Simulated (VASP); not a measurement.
# Cs2InAgCl6 (Fm-3m) in VASP: notebook

Runs on Cs2InAgCl6. Level: r2SCAN. Tasks: single point.

Everything below comes from runs of VASP 6.6.1. Logs are shortened: lines on timing, memory, paths and dates and some standing lists are left out, and cuts for length are marked.

## (1) The cell of the first run

The structure is cubic, space group Fm-3m (No. 225). Conventional cell: a = 10.856 Å, b = 10.856 Å, c = 10.856 Å, α = 90.00°, β = 90.00°, γ = 90.00°. Within 5.0 Å of Cs (site symmetry -43m) lie 12 Cl at 3.84 Å and 4 In at 4.70 Å and 4 Ag at 4.70 Å. In (site symmetry m-3m) has 6 Cl at 2.58 Å within 3.4 Å. Within 3.8 Å of Ag (site symmetry m-3m) lie 6 Cl at 2.85 Å. Cl (site symmetry 4mm) has 1 In at 2.58 Å and 1 Ag at 2.85 Å within 3.4 Å.

## (2) Single point, r2SCAN (31.98 Å³/atom)

POSCAR reads:

```
Cs2InAgCl6
1.0
    0.0000000000      5.4278552230      5.4278552230
    5.4278552230      0.0000000000      5.4278552230
    5.4278552230      5.4278552230      0.0000000000
Cs In Ag Cl
2 1 1 6
Direct
    0.2500000000      0.2500000000      0.2500000000
    0.7500000000      0.7500000000      0.7500000000
    0.0000000000      0.0000000000      0.0000000000
    0.5000000000      0.5000000000      0.5000000000
    0.7627841578      0.2372158422      0.2372158422
    0.2372158422      0.7627841578      0.2372158422
    0.2372158422      0.7627841578      0.7627841578
    0.7627841578      0.2372158422      0.7627841578
    0.2372158422      0.2372158422      0.7627841578
    0.7627841578      0.7627841578      0.2372158422
```

INCAR.step1 reads:

```
SYSTEM = Cs2InAgCl6
ALGO     = Normal         ! electronic algorithm
EDIFF    = 1E-4           ! SCF threshold, eV
ENCUT    = 520            ! plane-wave cutoff, eV
GGA      = PE             ! functional
ISMEAR   = 0              ! smearing method
LASPH    = .True.         ! aspherical terms in the spheres
LCHARG   = .False.        ! write CHGCAR
LREAL    = .False.        ! projectors in reciprocal space
LWAVE    = .True.         ! write WAVECAR
NBANDS   = 53             ! bands
NELM     = 60             ! most SCF steps
PREC     = Accurate       ! precision mode
SIGMA    = 0.02           ! smearing width, eV
```

INCAR.step2 reads:

```
SYSTEM = Cs2InAgCl6
ALGO     = Normal         ! electronic algorithm
EDIFF    = 1E-6           ! SCF threshold, eV
ENCUT    = 520            ! plane-wave cutoff, eV
ISIF     = 2              ! what is computed and relaxed
ISMEAR   = 0              ! smearing method
ISTART   = 1            
LASPH    = .True.         ! aspherical terms in the spheres
LCHARG   = .False.        ! write CHGCAR
LMIXTAU  = .True.       
LREAL    = .False.        ! projectors in reciprocal space
LWAVE    = .False.        ! write WAVECAR
METAGGA  = R2SCAN         ! meta-GGA
NBANDS   = 53             ! bands
NELM     = 60             ! most SCF steps
PREC     = Accurate       ! precision mode
SIGMA    = 0.02           ! smearing width, eV
```

KPOINTS reads:

```
k-points
0
Gamma
  6 6 6
  0 0 0
```

Potentials or basis: VASP PAW PBE potentials, release 64 (Cs_sv, In_d, Ag, Cl).

Command:

```console
cat potpaw_PBE.64/Cs_sv/POTCAR potpaw_PBE.64/In_d/POTCAR potpaw_PBE.64/Ag/POTCAR potpaw_PBE.64/Cl/POTCAR > POTCAR
cp INCAR.step1 INCAR
mpirun -np 1 vasp_std > vasp.out
cp INCAR.step2 INCAR
mpirun -np 1 vasp_std > vasp.out
```

OUTCAR:

```text
SYSTEM = Cs2InAgCl6
   EDIFF = 1E-6
   ENCUT = 520
   ISIF = 2
   ISMEAR = 0
   ISTART = 1
   LASPH = .True.
   LREAL = .False.
   METAGGA = R2SCAN
   NELM = 60
   PREC = Accurate

 ion  position               nearest neighbor table
   1  0.250  0.250  0.250-
   2  0.750  0.750  0.750-
   3  0.000  0.000  0.000-   5 2.58   6 2.58   7 2.58   8 2.58   9 2.58  10 2.58
   4  0.500  0.500  0.500-   5 2.85   6 2.85   7 2.85   8 2.85   9 2.85  10 2.85
   5  0.763  0.237  0.237-   3 2.58   4 2.85
   6  0.237  0.763  0.237-   3 2.58   4 2.85
   7  0.237  0.763  0.763-   3 2.58   4 2.85
   8  0.763  0.237  0.763-   3 2.58   4 2.85
   9  0.237  0.237  0.763-   3 2.58   4 2.85
  10  0.763  0.763  0.237-   3 2.58   4 2.85

  LATTYP: Found a face centered cubic cell.
 ALAT       =    10.8557104460

  Lattice vectors:

 A1 = (   0.0000000000,   5.4278552230,   5.4278552230)
 A2 = (   5.4278552230,   0.0000000000,   5.4278552230)
 A3 = (   5.4278552230,   5.4278552230,   0.0000000000)

Analysis of symmetry for initial positions (statically):
=====================================================================
 Subroutine PRICEL returns:
 Original cell was already a primitive cell.

 Routine SETGRP: Setting up the symmetry group for a
 face centered cubic supercell.

 Subroutine GETGRP returns: Found 48 space group operations
 (whereof 48 operations were pure point group operations)
 out of a pool of 48 trial point group operations.

The static configuration has the point symmetry O_h .

Analysis of symmetry for dynamics (positions and initial velocities):
=====================================================================
 Subroutine PRICEL returns:
 Original cell was already a primitive cell.

 Routine SETGRP: Setting up the symmetry group for a
 face centered cubic supercell.

 Subroutine GETGRP returns: Found 48 space group operations
 (whereof 48 operations were pure point group operations)
 out of a pool of 48 trial point group operations.

The dynamic configuration has the point symmetry O_h .

 Subroutine INISYM returns: Found 48 space group operations
 (whereof 48 operations are pure point group operations),
 and found     1 'primitive' translations

[... 107 lines left out ...]
   ISIF   =      2    stress and relaxation
   ISYM   =      2    0-nonsym 1-usesym 2-fastsym
   POTIM  = 0.5000    time-step for ionic-motion
   TEBEG  =    0.0;   TEEND  =   0.0 temperature during run
   PSTRESS=    0.0 pullay stress
   NELECT =      84.0000    total number of electrons
   NUPDOWN=      -1.0000    fix difference up-down
   EMIN   =  10.00;   EMAX   =-10.00  energy-range for DOS
   EFERMI =   0.00;   METHOD = LEGACY
   ISMEAR =     0;   SIGMA  =   0.02  broadening in eV -4-tet -1-fermi 0-gaus
   EFERMI_NEDOS =   21; number of points for ismear=-14 and -15
   IALGO  =     38    algorithm
   IMIX   =      4    mixing-type and parameters
     AMIX     =   0.40;   BMIX     =  1.00
     AMIX_MAG =   1.60;   BMIX_MAG =  1.00
  volume/ion in A,a.u.               =      31.98       215.83
  Fermi-wavevector in a.u.,A,eV,Ry     =   1.048406  1.981201 14.954926  1.099156
  Thomas-Fermi vector in A             =   2.183327
   LORBIT       =      0    0 simple, 1 ext, 2 COOP (PROOUT), +10 PAW based schemes
   METAGGA = R2SCAN    functional components
   LHFCALC =     F    Hartree Fock is set to
   AEXX    =    0.0000 exact exchange contribution
   IVDW    =     0    specifies the selected vdW correction
   LEPSILON=     F    determine dielectric tensor
   LRPA    =     F    only Hartree local field effects (RPA)
 non-spin polarized calculation
 Gauss-broadening in eV      SIGMA  =   0.02
  energy-cutoff  :      520.00
  volume of cell :      319.83
 maximum number of plane-waves:      8646
 NGX is ok and might be reduce to    60
   NGX = 29   NGY = 29   NGZ = 29

 number of electron      83.9999998 magnetization

 Free energy of the ion-electron system (eV)
  ---------------------------------------------------
  ext. energy  EPLUGINS =         0.00000000
  ---------------------------------------------------
  free energy    TOTEN  =      -146.68762926 eV

  energy without entropy =     -146.68762926  energy(sigma->0) =     -146.68762926

 E-fermi :   0.1029     XC(G=0):  -8.5358

 val. band max:       -0.0435041130   @ k =   0.0000   0.0000   0.0000
 cond. band min:       1.7193488869   @ k =   0.0000   0.0000   0.0000
 fundamental gap:      1.7628530000
 Fermi energy:         0.1029460384

 k-point     1 :       0.0000    0.0000    0.0000
  band No.  band energies     occupation
      1     -20.0812      2.00000
      2     -20.0703      2.00000
      3     -14.6886      2.00000
      4     -14.6886      2.00000
      5     -14.4318      2.00000
      6     -13.9932      2.00000
[... 885 lines left out ...]
     52       8.2290      0.00000
     53       8.2655      0.00000

------------------------ aborting loop because EDIFF is reached ----------------------------------------

  FORCE on cell =-STRESS in cart. coord.  units (eV):
  Direction    XX          YY          ZZ          XY          YZ          ZX
  --------------------------------------------------------------------------------------
  -------------------------------------------------------------------------------------
  Total       -4.4011186     -4.4011186     -4.4011186      0.0000000     -0.0000000     -0.0000000
  in kB      -22.0474767    -22.0474767    -22.0474767      0.0000000     -0.0000000     -0.0000000
  external PRESSURE =     -22.0474767 kB  Pullay stress =       0.0000000 kB

 VOLUME and BASIS-vectors are now :
 -----------------------------------------------------------------------------
  energy-cutoff  :      520.00
  volume of cell :      319.83
      direct lattice vectors                 reciprocal lattice vectors
     0.000000000  5.427855223  5.427855223    -0.092117416  0.092117416  0.092117416
     5.427855223  0.000000000  5.427855223     0.092117416 -0.092117416  0.092117416
     5.427855223  5.427855223  0.000000000     0.092117416  0.092117416 -0.092117416

 POSITION                                       TOTAL-FORCE (eV/Angst)
 -----------------------------------------------------------------------------------
      2.71393      2.71393      2.71393         0.000000      0.000000      0.000000
      8.14178      8.14178      8.14178        -0.000000     -0.000000     -0.000000
      0.00000      0.00000      0.00000         0.000000     -0.000000      0.000000
      5.42786      5.42786      5.42786         0.000000     -0.000000      0.000000
      2.57515      5.42786      5.42786         0.008501     -0.000000      0.000000
      5.42786      2.57515      5.42786         0.000000      0.008501      0.000000
      8.28056      5.42786      5.42786        -0.008501     -0.000000      0.000000
      5.42786      8.28056      5.42786         0.000000     -0.008501      0.000000
      5.42786      5.42786      2.57515         0.000000     -0.000000      0.008501
      5.42786      5.42786      8.28056         0.000000     -0.000000     -0.008501
 -----------------------------------------------------------------------------------
    total drift:                               -0.000000      0.000000      0.000000

  FREE ENERGIE OF THE ION-ELECTRON SYSTEM (eV)
  ---------------------------------------------------
  free  energy   TOTEN  =      -146.6876292644 eV

  energy  without entropy=     -146.6876292644  energy(sigma->0) =     -146.68762926
```

OUTCAR.step1:

```text
SYSTEM = Cs2InAgCl6
   EDIFF = 1E-4
   ENCUT = 520
   GGA = PE
   ISMEAR = 0
[... 1138 lines left out ...]
      8.28056      5.42786      5.42786        -0.116122     -0.000000      0.000000
      5.42786      8.28056      5.42786         0.000000     -0.116122      0.000000
      5.42786      5.42786      2.57515         0.000000     -0.000000      0.116122
      5.42786      5.42786      8.28056         0.000000     -0.000000     -0.116122
 -----------------------------------------------------------------------------------
    total drift:                               -0.000000      0.000000      0.000000

  FREE ENERGIE OF THE ION-ELECTRON SYSTEM (eV)
  ---------------------------------------------------
  free  energy   TOTEN  =       -31.8221479081 eV

  energy  without entropy=      -31.8221479081  energy(sigma->0) =      -31.82214791
```

It took 16 min on 1 thread of Intel Xeon Platinum 8488C (Sapphire Rapids), shared host; peak memory 0.69 GiB.

Results:

| Item | Value |
| --- | --- |
| Free energy | -146.6876 eV |
| Pressure | -2.2 GPa |
| Largest force | 0.009 eV/Å |
| Band gap on the k mesh | 1.76 eV |

Forces in eV/Å, atoms in the order of the input:
```
Cs   0.000  0.000  0.000
Cs   0.000  0.000  0.000
In   0.000  0.000  0.000
Ag   0.000  0.000  0.000
Cl   0.009  0.000  0.000
Cl   0.000  0.009  0.000
Cl  -0.009  0.000  0.000
Cl   0.000 -0.009  0.000
Cl   0.000  0.000  0.009
Cl   0.000  0.000 -0.009
```

Caveat: the PAW data sets were made with another functional, which shifts forces and pressure a little; spin-orbit coupling is left out, which moves the levels of the heavy elements. A k mesh can miss the band edges.

## (3) Single point, r2SCAN (27.33 Å³/atom)

This run uses another cell than the first one, of 27.33 Å³/atom.

POSCAR reads:

```
Cs2InAgCl6
1.0
    0.0000000000      5.1507836845      5.1507836845
    5.1507836845      0.0000000000      5.1507836845
    5.1507836845      5.1507836845      0.0000000000
Cs In Ag Cl
2 1 1 6
Direct
    0.2500000000      0.2500000000      0.2500000000
    0.7500000000      0.7500000000      0.7500000000
    0.0000000000      0.0000000000      0.0000000000
    0.5000000000      0.5000000000      0.5000000000
    0.7565444140      0.2434555860      0.2434555860
    0.2434555860      0.7565444140      0.2434555860
    0.2434555860      0.7565444140      0.7565444140
    0.7565444140      0.2434555860      0.7565444140
    0.2434555860      0.2434555860      0.7565444140
    0.7565444140      0.7565444140      0.2434555860
```

INCAR.step1 reads:

```
PREC     = Accurate       # precision mode
ENCUT    = 520            # plane-wave cutoff, eV
ISMEAR   = 0              # smearing method
SIGMA    = 0.02           # smearing width, eV
LREAL    = False          # projectors in reciprocal space
LASPH    = True           # aspherical terms in the spheres
NELM     = 80             # most SCF steps
NBANDS   = 53             # bands
GGA      = PE             # functional
ALGO     = Normal         # electronic algorithm
EDIFF    = 1E-4           # SCF threshold, eV
LWAVE    = True           # write WAVECAR
LCHARG   = False          # write CHGCAR
```

INCAR.step2 reads:

```
PREC     = Accurate       # precision mode
ENCUT    = 520            # plane-wave cutoff, eV
EDIFF    = 1E-6           # SCF threshold, eV
ISMEAR   = 0              # smearing method
SIGMA    = 0.02           # smearing width, eV
LREAL    = False          # projectors in reciprocal space
LASPH    = True           # aspherical terms in the spheres
NELM     = 80             # most SCF steps
ALGO     = Normal         # electronic algorithm
ISIF     = 2              # what is computed and relaxed
LWAVE    = False          # write WAVECAR
LCHARG   = True           # write CHGCAR
METAGGA  = R2SCAN         # meta-GGA
LMIXTAU  = True         
LELF     = True           # ELF
LVHAR    = True         
NBANDS   = 53             # bands
ISTART   = 1
```

KPOINTS reads:

```
Automatic mesh
0
Gamma
  6 6 6
```

Potentials or basis: VASP PAW PBE potentials, release 64 (Cs_sv, In_d, Ag, Cl).

Command:

```console
cat potpaw_PBE.64/Cs_sv/POTCAR potpaw_PBE.64/In_d/POTCAR potpaw_PBE.64/Ag/POTCAR potpaw_PBE.64/Cl/POTCAR > POTCAR
cp INCAR.step1 INCAR
mpirun -np 1 vasp_std > vasp.out
cp INCAR.step2 INCAR
mpirun -np 1 vasp_std > vasp.out
```

It took 12 min on 1 thread of Intel Xeon 6975P-C (Granite Rapids), shared host; peak memory 0.56 GiB.

The run converged. Its results:

```yaml
Free_energy: -146.7846 eV
Pressure: 2.2 GPa
Largest_force: 0.010 eV/Å
Band_gap_on_the_k_mesh: 1.50 eV
```

Forces on the atoms (eV/Å):
```
Cs   0.000  0.000  0.000
Cs   0.000  0.000  0.000
In   0.000  0.000  0.000
Ag   0.000  0.000  0.000
Cl   0.010  0.000  0.000
Cl   0.000  0.010  0.000
Cl  -0.010  0.000  0.000
Cl   0.000 -0.010  0.000
Cl   0.000  0.000  0.010
Cl   0.000  0.000 -0.010
```

Levels at points of the mesh, in eV from the valence-band top:
```tsv
k point	band 40	band 41	band 42	band 43	band 44	band 45
(0.00, 0.00, 0.00)	-1.32	0.00	0.00	1.50	5.65	5.65
(0.50, 0.00, 0.00)	-1.46	-0.60	-0.60	3.25	4.58	6.88
(0.50, 0.50, 0.00)	-1.20	-1.20	0.00	4.03	6.58	6.98
```

Caveat: the PAW data sets were made with another functional, which shifts forces and pressure a little; spin-orbit coupling is left out, which moves the levels of the heavy elements. A k mesh can miss the band edges.

## (4) Single point, r2SCAN (28.20 Å³/atom)

This run uses another cell than the first one, of 28.20 Å³/atom.

POSCAR reads:

```
Cs2InAgCl6
1.0
    0.0000000000      5.2050064448      5.2050064448
    5.2050064448      0.0000000000      5.2050064448
    5.2050064448      5.2050064448      0.0000000000
Cs In Ag Cl
2 1 1 6
Direct
    0.2500000000      0.2500000000      0.2500000000
    0.7500000000      0.7500000000      0.7500000000
    0.0000000000      0.0000000000      0.0000000000
    0.5000000000      0.5000000000      0.5000000000
    0.7575522189      0.2424477811      0.2424477811
    0.2424477811      0.7575522189      0.2424477811
    0.2424477811      0.7575522189      0.7575522189
    0.7575522189      0.2424477811      0.7575522189
    0.2424477811      0.2424477811      0.7575522189
    0.7575522189      0.7575522189      0.2424477811
```

INCAR.step1 reads:

```
  PREC = Accurate
  ENCUT = 520
  ISMEAR = 0
  SIGMA = 0.02
  LREAL = False
  LASPH = True
  NELM = 100
  NBANDS = 53
  GGA = PE
  ALGO = Normal
  EDIFF = 1E-4
  LWAVE = True
  LCHARG = False
```

INCAR.step2 reads:

```
  PREC = Accurate
  ENCUT = 520
  EDIFF = 1E-6
  ISMEAR = 0
  SIGMA = 0.02
  LREAL = False
  LASPH = True
  NELM = 100
  ALGO = Normal
  ISIF = 2
  LWAVE = False
  LCHARG = False
  METAGGA = R2SCAN
  LMIXTAU = True
  NBANDS = 53
  ISTART = 1
```

KPOINTS is that of step 3.

Command:

```console
cat potpaw_PBE.64/Cs_sv/POTCAR potpaw_PBE.64/In_d/POTCAR potpaw_PBE.64/Ag/POTCAR potpaw_PBE.64/Cl/POTCAR > POTCAR
cp INCAR.step1 INCAR
mpirun -np 1 vasp_std > vasp.out
cp INCAR.step2 INCAR
mpirun -np 1 vasp_std > vasp.out
```

It took 12 min on 1 thread of Intel Xeon 6975P-C (Granite Rapids), shared host; peak memory 0.59 GiB.

The run converged. Its results:

```
Free energy            : -146.8751 eV
Pressure               : 1.0 GPa
Largest force          : 0.010 eV/Å
Band gap on the k mesh : 1.53 eV
```

Forces in eV/Å, atoms in the order of the input:
```
Cs   0.000  0.000  0.000
Cs   0.000  0.000  0.000
In   0.000  0.000  0.000
Ag   0.000  0.000  0.000
Cl   0.010  0.000  0.000
Cl   0.000  0.010  0.000
Cl  -0.010  0.000  0.000
Cl   0.000 -0.010  0.000
Cl   0.000  0.000  0.010
Cl   0.000  0.000 -0.010
```

Levels at points of the mesh, in eV from the valence-band top:
| k point | band 39 | band 40 | band 41 | band 42 | band 43 | band 44 | band 45 | band 46 |
| --- | --- | --- | --- | --- | --- | --- | --- | --- |
| (0.00, 0.00, 0.00) | -1.19 | -1.19 | 0.00 | 0.00 | 1.53 | 5.73 | 5.73 | 5.73 |
| (0.50, 0.00, 0.00) | -1.36 | -1.36 | -0.56 | -0.56 | 3.26 | 4.54 | 6.98 | 6.98 |
| (0.50, 0.50, 0.00) | -1.21 | -1.11 | -1.11 | 0.00 | 3.97 | 6.39 | 7.02 | 7.05 |

Caveat: the PAW data sets were made with another functional, which shifts forces and pressure a little; spin-orbit coupling is left out, which moves the levels of the heavy elements. A k mesh can miss the band edges.

## (5) The runs side by side

| cell | gap on the mesh (eV) | pressure (GPa) | largest force (eV/Å) |
| --- | --- | --- | --- |
| a = 7.676 Å, angles 60.0°, 10 atoms, atomic positions A | 1.76 | -2.2 | 0.01 |
| a = 7.284 Å, angles 60.0°, 10 atoms, atomic positions B | 1.50 | 2.2 | 0.01 |
| a = 7.361 Å, angles 60.0°, 10 atoms, atomic positions C | 1.53 | 1.0 | 0.01 |

Alike in all rows: task single point; level r2SCAN; potentials or basis VASP PAW PBE potentials, release 64 (Cs_sv, In_d, Ag, Cl); no spin polarisation; k mesh 6 × 6 × 6; cutoff (eV) 520; smearing gaussian 0.02 eV.

Caveats: the PAW data sets were made with another functional, which shifts forces and pressure a little; spin-orbit coupling is left out, which moves the levels of the heavy elements.

Total energies depend on the potentials used, so only differences within one code and one set of settings carry meaning.
